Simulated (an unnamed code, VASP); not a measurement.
# Al16B16O47 (V_O hop (2.4 A)): VASP beside the unnamed code, part 3 of 3

One calculation is typed for both programs; each brings its own data sets. How far apart do they land? The unnamed-code run is a path of several images between two structures; VASP solves one of them, and the two are compared there.

VASP 6.6.1 and the unnamed code.

So far. Step 6 (VASP: single point, PBEsol, pair 2): The run ends at a pressure of 2.30 GPa, with forces up to 2.0 eV/Å.

### Step 9. VASP: single point, PBEsol, pair 3

Level of this step: PBEsol; plane waves and PAW (Al, B, O) (VASP).

The same cell, functional and mesh now go to VASP, with its own data sets.

Contents of INCAR:

```
SYSTEM = Al16B16O47
PREC = Accurate
ENCUT = 520
EDIFF = 1E-06
NELM = 120
ISMEAR = 0
SIGMA = 0.01
LREAL = Auto
ALGO = Normal
GGA = PS
NBANDS = 244
LORBIT = 11
LWAVE = .FALSE.
LCHARG = .FALSE.
ISIF = 2
ISYM = 0
LASPH = .TRUE.
GGA_COMPAT = .FALSE.
EFERMI = MIDGAP
```

Contents of POSCAR:

```
Al16B16O47
1.0
    4.4753042488      2.5838181127      9.1582650590
   -4.4753042488      2.5838181127      9.1582650590
    0.0000000000     -5.1676362255      9.1582650590
Al B O
16 16 47
Direct
    0.9977999699      0.9999001623      0.0020588833
    0.2494554217      0.2481359584      0.2543645805
    0.9992010123      0.9993963062      0.5008705360
    0.2475117479      0.2517132499      0.7508168962
    0.9947180918      0.4898278937      0.0176234723
    0.2556050529      0.7478971693      0.2478665607
    0.9994094036      0.5013406411      0.5007264294
    0.2464357962      0.7503655571      0.7539169209
    0.5004726270      0.0001280972      0.9976631905
    0.7590485297      0.2568985360      0.2342392880
    0.4993901937      0.0002726196      0.5010572948
    0.7491685823      0.2478755137      0.7534908466
    0.4975830679      0.4998115198      0.0002841147
    0.7492819532      0.7488066782      0.2526185055
    0.4907271374      0.5079420564      0.5135900508
    0.7425720793      0.7560989809      0.7507392667
    0.1351911279      0.1150092598      0.1247154919
    0.3765492505      0.3753794976      0.3761565315
    0.1236009402      0.1244638983      0.6273753185
    0.3728155446      0.3729105102      0.8816519369
    0.1225800679      0.6243604777      0.1286478927
    0.3736401293      0.8744552417      0.3764743378
    0.1212955360      0.6259575376      0.6287027346
    0.3677942059      0.8765826308      0.8744292772
    0.6236258203      0.1240014650      0.1270329204
    0.8756475138      0.3732553020      0.3816326518
    0.6242626114      0.1373667762      0.6149217298
    0.8740922363      0.3763459656      0.8705724781
    0.6483620030      0.6665317174      0.0381014070
    0.8751912586      0.8759201476      0.3743435653
    0.6229716920      0.6247802841      0.6268895515
    0.8731455998      0.8714929748      0.8769537079
    0.1273980599      0.4697993615      0.2827750350
    0.4692832997      0.2784625303      0.1276448633
    0.2193450584      0.3711707137      0.0357930280
    0.3745574503      0.0284238884      0.2226076744
    0.0285620418      0.2175746660      0.3805814493
    0.2784332787      0.1245485456      0.4732577198
    0.1164272126      0.4732277587      0.7858318616
    0.4702852562      0.2933214218      0.6135729427
    0.2210106980      0.3756082318      0.5297578385
    0.3718677746      0.0324258249      0.7203754217
    0.0285792638      0.2215996602      0.8742770656
    0.2845339280      0.1241785733      0.9668375531
    0.1318996703      0.9633287292      0.2807840787
    0.4731440500      0.7848643091      0.1112070895
    0.2156049129      0.8770716726      0.0308501888
    0.3801353805      0.5292760786      0.2213297821
    0.0295787659      0.7214135167      0.3751669772
    0.2797279146      0.6238515572      0.4740482686
    0.1231504890      0.9696924869      0.7817882876
    0.4683748700      0.7790938564      0.6237920298
    0.2200222841      0.8732614467      0.5320355741
    0.3699593343      0.5294112867      0.7286451554
    0.0252460306      0.7154160902      0.8802624652
    0.2756031340      0.6232615084      0.9736830389
    0.9832253784      0.2666828102      0.1256316019
    0.7201247965      0.3730712972      0.0236823690
    0.8747772889      0.0303797262      0.2195288215
    0.5325083666      0.2232896134      0.3734269260
    0.7785916640      0.1369519362      0.4602156641
    0.6224942927      0.4693203493      0.7804180232
    0.9691026749      0.2786559861      0.6268986993
    0.7172523181      0.3749837449      0.5321360101
    0.8747815008      0.0268903208      0.7232074437
    0.5282253371      0.2205821193      0.8773272868
    0.7778800767      0.1223210718      0.9726640601
    0.6233884394      0.9698649947      0.2813392851
    0.9683898741      0.7790498979      0.1276522776
    0.7189759438      0.8703716842      0.0315819809
    0.8831029589      0.5267667388      0.2293469993
    0.5284069281      0.7188773303      0.3756103514
    0.7778034833      0.6251066024      0.4731086677
    0.6217439683      0.9862838765      0.7687242867
    0.9688787625      0.7816380849      0.6249472672
    0.7194707961      0.8773150366      0.5280826741
    0.8738465436      0.5308602538      0.7179469886
    0.5179781214      0.7217821421      0.8687372385
    0.7162855269      0.5077738932      0.1581451634
```

Contents of KPOINTS:

```
Points of the shifted mesh
1
Reciprocal
 0.2500000000  0.2500000000  0.2500000000 1
```

The projector-augmented-wave data sets are Al, B and O (PBE family, release 64).

Started as:

```bash
$ export OMP_NUM_THREADS=3
$ mpirun -np 1 vasp_std
```

The program printed:

```text
[... set-up lines as in an earlier step ...]
 entering main loop
       N       E                     dE             d eps       ncg     rms          rms(c)
DAV:   1     0.204714153070E+04    0.20471E+04   -0.20624E+05   488   0.150E+03
DAV:   2    -0.542074386443E+03   -0.25892E+04   -0.24992E+04   588   0.337E+02
DAV:   3    -0.688402686081E+03   -0.14633E+03   -0.14533E+03   568   0.825E+01
DAV:   4    -0.690119161304E+03   -0.17165E+01   -0.17113E+01   568   0.974E+00
[...]
DAV:  13    -0.636464508982E+03    0.55597E-05   -0.15993E-04   560   0.382E-02    0.163E-02
DAV:  14    -0.636464508995E+03   -0.13685E-07   -0.33993E-05   552   0.137E-02    0.864E-03
DAV:  15    -0.636464508920E+03    0.75502E-07   -0.57451E-06   512   0.726E-03
   1 F= -.63646451E+03 E0= -.63646451E+03  d E =0.000000E+00
```

Hardware: 1 × NVIDIA H100 80GB HBM3 (shared with other runs) with 1 MPI rank × 3 threads of AMD EPYC 7R13 (Zen 3), shared host.

From OUTCAR (step 9):

```text
  Total       10.8302493     -1.3775160      2.6310001     -1.8791120     -4.9533618      0.0190820
  in kB       27.3086400     -3.4734277      6.6341072     -4.7382097    -12.4899779      0.0481157
  external PRESSURE =      10.1564399 kB  Pullay stress =       0.0000000 kB

 POSITION                                       TOTAL-FORCE (eV/Angst)
 -----------------------------------------------------------------------------------
     -0.00940      5.15105     18.31432        -0.006238     -0.010475      0.009422
      0.00590     -0.02878      6.88661         0.001519      0.009394      0.003299
     -0.00087      2.57570     22.89079        -0.027574      0.046986     -0.017109
     -0.01880     -2.59004     11.44822        -0.005474      0.047708     -0.005390
      2.25954      3.74473     13.75727        -0.043659     -0.055005     -0.045433
     -2.20316      1.31198     11.46037         0.031907      0.045916      0.020940
      2.22901      1.29009     18.33005        -0.005984      0.036176      0.012861
     -2.25524     -1.32042     16.03354        -0.013518      0.003627      0.005759
      2.23919     -3.86210     13.72150         0.018513      0.050458     -0.036420
      2.24727      1.41456     11.44954        -0.118321      0.155573      0.081730
      2.23370     -1.29824      9.16486         0.027373      0.024528      0.055602
      2.24344     -1.31759     16.03186        -0.008359      0.001292     -0.008548
     -0.00997      2.57562      9.13701         0.003861      0.022563      0.006126
      0.00213      2.56535     16.03344        -0.024976      0.008177      0.014664
[...]
-----------------------------------------------------------------------------------
    total drift:                                0.024436      0.015789     -0.008202

  FREE ENERGIE OF THE ION-ELECTRON SYSTEM (eV)
  ---------------------------------------------------
  free  energy   TOTEN  =      -636.4645089199 eV

  energy  without entropy=     -636.4645089199  energy(sigma->0) =     -636.46450892

[... 2 parts as in an earlier step ...]

[... 1 further part left out ...]
[key lines of the parts left out:]
E-fermi :   8.6241
```

The run ends at a pressure of 1.02 GPa, with forces up to 1.7 eV/Å.

### Step 10. Comparison

Forces on 8 of the 79 atoms, those with the largest forces and the largest differences (eV/Å; atoms numbered as in POSCAR):

```
atom         unnamed x, y, z            VASP x, y, z
Al10    -0.121, 0.158, 0.076    -0.118, 0.156, 0.082
Al16    0.058, -0.114, 0.142    0.054, -0.101, 0.128
 B29    0.299, -0.380, 0.167    0.291, -0.281, 0.146
 O44    0.021, 0.088, -0.018    0.059, 0.169, -0.020
 O46   -0.025, 0.182, -0.017   -0.106, 0.148, -0.021
 O74    0.031, 0.064, -0.036   0.083, -0.026, -0.037
 O78     0.044, 0.034, 0.099     0.140, 0.035, 0.099
 O79  -0.116, -1.614, -0.355  -0.026, -1.697, -0.347
```

The forces differ by 42 meV/Å r.m.s., which is 32.5 % of the r.m.s. force of 0.128 eV/Å (both taken over all components).

### Step 11. Results

```yaml
r_m_s_force_difference_single_point_pbesol_pair_1: 11 % of the r.m.s. force
r_m_s_force_difference_single_point_pbesol_pair_2: 41 meV/Å
r_m_s_force_difference_single_point_pbesol_pair_3: 42 meV/Å
```

**Reading.** The r.m.s. force difference is 11 % of the r.m.s. force (single point, PBEsol, pair 1), beyond the 3 % picked in this series as the mark of a large difference. What causes the difference of the single point, PBEsol, pair 1 pair stays open here. What causes the difference of the single point, PBEsol, pair 2 pair stays open here. What causes the difference of the single point, PBEsol, pair 3 pair stays open here. 4 further pairs of this series are not shown here. Such differences can come from data sets, numerical settings and the points named under the comparisons, not from the functional's error against experiment.

[Lines on the potential files, build, host, timing and source positions are cut from VASP's logs without a mark.]

[Logs are printed without paths, hosts, clocks, repeated set-up lines and the standing remarks that a program may print on its own settings, such as how far it seeks lower states.]

[Hosts, paths, dates, database ids (printed as entryN), source tags and the programs' standing remarks are cut or masked in the printed files.]

[VASP runs that did not converge can be left out without a line of their own.]
